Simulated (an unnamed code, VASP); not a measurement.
# Cross-check of Mg (Magnesium) between VASP and the unnamed code

Aim: how closely do two programs agree when they are given the same cell, functional and k mesh? The cell is taken from a series of runs on this material, whose earlier steps may have relaxed, scaled, displaced or heated it; both programs get it as it stands.

Program: the unnamed code. Level of theory: plane waves, with VASP 6.6.1 beside it; PBEsol. Results are calculated unless marked as measured.

### Step 1. The structure

It takes space group P6_3/mmc (No. 194, hexagonal). The conventional cell has a = 3.191 Å, b = 3.191 Å, c = 5.101 Å, α = 90.00°, β = 90.00°, γ = 120.00°. Nearest to Mg lie 12 Mg at 3.15 to 3.19 Å.

Coordinates:

```xyz
2
Lattice="3.1908 0.0000 0.0000 -1.5954 2.7633 0.0000 0.0000 0.0000 5.1011" Properties=species:S:1:pos:R:3 pbc="T T T"
Mg    0.0000    1.8422    1.2753
Mg    1.5954    0.9211    3.8258
```

### Step 2. VASP: zone-centre phonons, PBEsol

Second derivatives magnify differences that forces hide, and they need a tight electronic threshold.

Lines of VASP's logs that name or quote its potential files are left out.

Input file INCAR:

```
SYSTEM = Mg
PREC = Accurate
ENCUT = 600
EDIFF = 1E-08
NELM = 120
ISMEAR = 1
SIGMA = 0.2
LREAL = .FALSE.
ALGO = Normal
GGA = PS
NBANDS = 8
LORBIT = 11
LWAVE = .FALSE.
LCHARG = .FALSE.
ISIF = 2
IBRION = 8
LASPH = .TRUE.
GGA_COMPAT = .FALSE.
KPAR = 2
```

Input file POSCAR:

```
Mg
1.0
    3.1908322506      0.0000000000      0.0000000000
   -1.5954161253      2.7633417882      0.0000000000
    0.0000000000      0.0000000000      5.1010707380
Mg
2
Direct
    0.3333333334      0.6666666668      0.2500000000
    0.6666666668      0.3333333334      0.7500000000
```

Input file KPOINTS:

```
Automatic mesh
0
Gamma
15 15 8
0 0 0
```

Potentials, in the order of the species: Mg (PBE family, release 64).

The run is started by

```bash
> mpirun -np 2 vasp_std
```

Numbers of over 12 decimals in the logs are rounded to 6 here.

Log:

```text
[banner, memory and clock lines left out]
running    2 mpi-ranks, on    1 nodes
 distrk:  each k-point on    1 cores,    2 groups
 distr:  one band on    1 cores,    1 groups

 POSCAR found type information on POSCAR Mg
 POSCAR found :  1 types and       2 ions
|                                                                             |
|               ----> ADVICE to this user running VASP <----                  |
|                                                                             |
|     You enforced a specific xc type in the INCAR file but a different       |
|     [... a line on the potential file left out ...]
|     I HOPE YOU KNOW WHAT YOU ARE DOING!                                     |
|                                                                             |

 LDA part: xc-table for (Slater+PW92), standard interpolation
 POSCAR, INCAR and KPOINTS ok, starting setup
 FFT: planning ... GRIDC
 FFT: planning ... GRID_SOFT
 FFT: planning ... GRID
 WAVECAR not read
 entering main loop
       N       E                     dE             d eps       ncg     rms          rms(c)
DAV:   1    -0.958005006578E+00   -0.95801E+00   -0.13753E+03  2160   0.387E+02
DAV:   2    -0.345366108320E+01   -0.24957E+01   -0.24375E+01  2992   0.224E+01
DAV:   3    -0.346830641159E+01   -0.14645E-01   -0.14606E-01  2928   0.219E+00
DAV:   4    -0.346835095274E+01   -0.44541E-04   -0.44541E-04  3088   0.971E-02
DAV:   5    -0.346835108484E+01   -0.13209E-06   -0.13232E-06  2928   0.368E-03    0.966E-01
DAV:   6    -0.345778463462E+01    0.10566E-01   -0.56219E-04  2616   0.178E-01    0.615E-01
DAV:   7    -0.344823294021E+01    0.95517E-02   -0.23499E-03  2312   0.325E-01    0.314E-02
DAV:   8    -0.344823776342E+01   -0.48232E-05   -0.16617E-05  3432   0.292E-02    0.638E-03
DAV:   9    -0.344823747371E+01    0.28971E-06   -0.91423E-07  2480   0.456E-03    0.582E-04
DAV:  10    -0.344823734028E+01    0.13344E-06   -0.37440E-09  3288   0.371E-04    0.133E-04
DAV:  11    -0.344823733342E+01    0.68598E-08   -0.20103E-10  1552   0.121E-04
   1 F= -.34482373E+01 E0= -.34476744E+01  d E =-.168878E-02
 Linear response reoptimize wavefunctions to high precision
DAV:   1    -0.344823733211E+01    0.13045E-08   -0.33815E-12  1944   0.110E-05
DAV:   2    -0.344823733211E+01   -0.56843E-13   -0.41268E-13  1360   0.267E-06
 Linear response DOF=           2
 Linear response progress:
  Degree of freedom:   1/  2
       N       E                     dE             d eps       ncg     rms          rms(c)
RMM:   1    -0.129521412838E-02   -0.12952E-02   -0.91441E-04 16626   0.179E-01
RMM:   2    -0.130203724820E-02   -0.68231E-05   -0.70814E-06 13985   0.152E-02    0.213E-02
RMM:   3    -0.128830996898E-02    0.13727E-04   -0.42306E-07 14474   0.640E-03    0.136E-02
RMM:   4    -0.128944004841E-02   -0.11301E-05   -0.10845E-06 14017   0.103E-02    0.741E-04
RMM:   5    -0.129000103779E-02   -0.56099E-06   -0.10637E-08 14822   0.498E-04    0.101E-04
RMM:   6    -0.129005897869E-02   -0.57941E-07   -0.21147E-10 14756   0.815E-05    0.182E-05
RMM:   7    -0.129011165595E-02   -0.52677E-07    0.48976E-11 15483   0.169E-05    0.109E-06
RMM:   8    -0.129011322780E-02   -0.15719E-08   -0.21289E-10 14653   0.219E-06    0.379E-07
 first order change of Fermi-energy   0.26189E-06
 force on displaced ion       1 direction 1 :  -0.773   0.000   0.000
 Linear response progress:
  Degree of freedom:   2/  2
       N       E                     dE             d eps       ncg     rms          rms(c)
RMM:   1    -0.122069104397E-01   -0.12207E-01   -0.63879E-02  6939   0.297E-01
RMM:   2    -0.403671354580E-02    0.81702E-02   -0.10001E-03  4741   0.415E-02    0.299E-02
RMM:   3    -0.392617605472E-02    0.11054E-03    0.66356E-06  4769   0.137E-02    0.137E-02
RMM:   4    -0.395870166889E-02   -0.32526E-04   -0.89608E-07  4828   0.755E-03    0.524E-03
RMM:   5    -0.395864863554E-02    0.53033E-07    0.34087E-07  4823   0.406E-03    0.274E-04
RMM:   6    -0.395900207359E-02   -0.35344E-06    0.15504E-06  4969   0.256E-04    0.154E-04
RMM:   7    -0.395938087303E-02   -0.37880E-06    0.24022E-07  5025   0.103E-04    0.535E-06
RMM:   8    -0.395942588541E-02   -0.45012E-07    0.68357E-08  5179   0.110E-05    0.203E-06
RMM:   9    -0.395942380474E-02    0.20807E-08    0.38015E-08  4868   0.244E-06    0.653E-07
 first order change of Fermi-energy  -0.25633E-05
 force on displaced ion       1 direction 3 :  -0.000   0.000  -2.956
 Linear response finished
```

Hardware: 2 MPI ranks of Intel Xeon Platinum 8488C (Sapphire Rapids), shared host.

Parts of OUTCAR (step 2):

```text
ion  position               nearest neighbor table
   1  0.333  0.667  0.250-   2 3.15   2 3.15   2 3.15   2 3.15   2 3.15   2 3.15
   2  0.667  0.333  0.750-   1 3.15   1 3.15   1 3.15   1 3.15   1 3.15   1 3.15

  LATTYP: Found a hexagonal cell.
 ALAT       =     3.1908322506
 C/A-ratio  =     1.5986646547

 Subroutine GETGRP returns: Found 24 space group operations
 (whereof 12 operations were pure point group operations)

The static configuration has the point symmetry D_3d.
 The point group associated with its full space group is D_6h.

 Found    135 irreducible k-points:

   k-points           NKPTS =    135   k-points in BZ     NKDIM =    135   number of bands    NBANDS=      8

   dimension x,y,z NGX =    28 NGY =   28 NGZ =   42
   dimension x,y,z NGXF=    56 NGYF=   56 NGZF=   84

   ENCUT  =  600.0 eV  44.10 Ry    6.64 a.u.   6.37  6.37 10.19*2*pi/ulx,y,z

   NELECT =       4.0000    total number of electrons

 k-points in reciprocal lattice and weights: Automatic mesh
   0.00000000  0.00000000  0.00000000       0.001
   0.06666667 -0.00000000  0.00000000       0.003
   0.13333333 -0.00000000  0.00000000       0.003
   0.20000000 -0.00000000  0.00000000       0.003
   0.26666667 -0.00000000  0.00000000       0.003
   0.33333333  0.00000000  0.00000000       0.003
   0.40000000 -0.00000000  0.00000000       0.003
   0.46666667 -0.00000000  0.00000000       0.003
   0.06666667  0.06666667  0.00000000       0.003
[...]
0.33333333  0.26666667  0.50000000       0.007
   0.33333333  0.33333333  0.50000000       0.001

 average (electrostatic) potential at core
       1 -38.7912       2 -38.7912

  Total       -0.0092858     -0.0092858     -0.0081739      0.0000000      0.0000000      0.0000000
  in kB       -0.3307716     -0.3307716     -0.2911657      0.0000000      0.0000000      0.0000000
  external PRESSURE =      -0.3175696 kB  Pullay stress =       0.0000000 kB

  energy-cutoff  :      600.00
  volume of cell :       44.98
      direct lattice vectors                 reciprocal lattice vectors
     3.190832251  0.000000000  0.000000000     0.313397860  0.180940339  0.000000000
    -1.595416125  2.763341788  0.000000000     0.000000000  0.361880678  0.000000000
     0.000000000  0.000000000  5.101070738     0.000000000  0.000000000  0.196037274

 POSITION                                       TOTAL-FORCE (eV/Angst)
 -----------------------------------------------------------------------------------
      0.00000      1.84223      1.27527         0.000000     -0.000000      0.000000
      1.59542      0.92111      3.82580        -0.000000      0.000000      0.000000
 -----------------------------------------------------------------------------------
    total drift:                                0.000000      0.000000     -0.000000

 Eigenvectors and eigenvalues of the dynamical matrix
 ----------------------------------------------------

   1 f  =    7.710673 THz    48.447589 2PiTHz  257.200376 cm-1    31.888768 meV
             X         Y         Z           dx          dy          dz
      0.000000  1.842228  1.275268     0.000000    0.000000    0.707107
      1.595416  0.921114  3.825803     0.000000    0.000000   -0.707107

   2 f  =    3.941569 THz    24.765607 2PiTHz  131.476581 cm-1    16.301011 meV
             X         Y         Z           dx          dy          dz
      0.000000  1.842228  1.275268    -0.707107    0.000000    0.000000
      1.595416  0.921114  3.825803     0.707107   -0.000000    0.000000

   3 f  =    3.941569 THz    24.765607 2PiTHz  131.476581 cm-1    16.301011 meV
             X         Y         Z           dx          dy          dz
      0.000000  1.842228  1.275268     0.000000    0.707107   -0.000000
      1.595416  0.921114  3.825803    -0.000000   -0.707107   -0.000000

   4 f  =    0.000000 THz     0.000001 2PiTHz    0.000004 cm-1     0.000001 meV
             X         Y         Z           dx          dy          dz
      0.000000  1.842228  1.275268    -0.000060   -0.017096    0.706900
      1.595416  0.921114  3.825803    -0.000060   -0.017096    0.706900

   5 f  =    0.000000 THz     0.000000 2PiTHz    0.000002 cm-1     0.000000 meV
             X         Y         Z           dx          dy          dz
      0.000000  1.842228  1.275268     0.706973    0.013758    0.000393
      1.595416  0.921114  3.825803     0.706973    0.013758    0.000393

   6 f  =    0.000000 THz     0.000000 2PiTHz    0.000001 cm-1     0.000000 meV
             X         Y         Z           dx          dy          dz
      0.000000  1.842228  1.275268     0.013763   -0.706766   -0.017091
      1.595416  0.921114  3.825803     0.013763   -0.706766   -0.017091

 ELASTIC MODULI CONTR FROM IONIC RELAXATION (kBar)
 Direction    XX          YY          ZZ          XY          YZ          ZX
 --------------------------------------------------------------------------------
 XX         -34.7565     34.7565      0.0000     -0.0000      0.0000      0.0000
 YY          34.7565    -34.7565      0.0000      0.0000      0.0000      0.0000
 ZZ           0.0000      0.0000      0.0000      0.0000      0.0000      0.0000
 XY          -0.0000      0.0000      0.0000    -34.7565      0.0000      0.0000
 YZ           0.0000      0.0000      0.0000      0.0000     -0.0000      0.0000
 ZX           0.0000      0.0000      0.0000      0.0000      0.0000      0.0000
 --------------------------------------------------------------------------------
```

(Continued in part 2 of 2.)

[Lines on the potential files, build, host, timing and source positions are cut from VASP's logs without a mark.]

[Logs are printed without paths, hosts, clocks, repeated set-up lines and the standing remarks that a program may print on its own settings, such as how far it seeks lower states.]

[Hosts, paths, dates, database ids (printed as entryN), source tags and the programs' standing remarks are cut or masked in the printed files.]

[VASP runs that did not converge can be left out without a line of their own.]
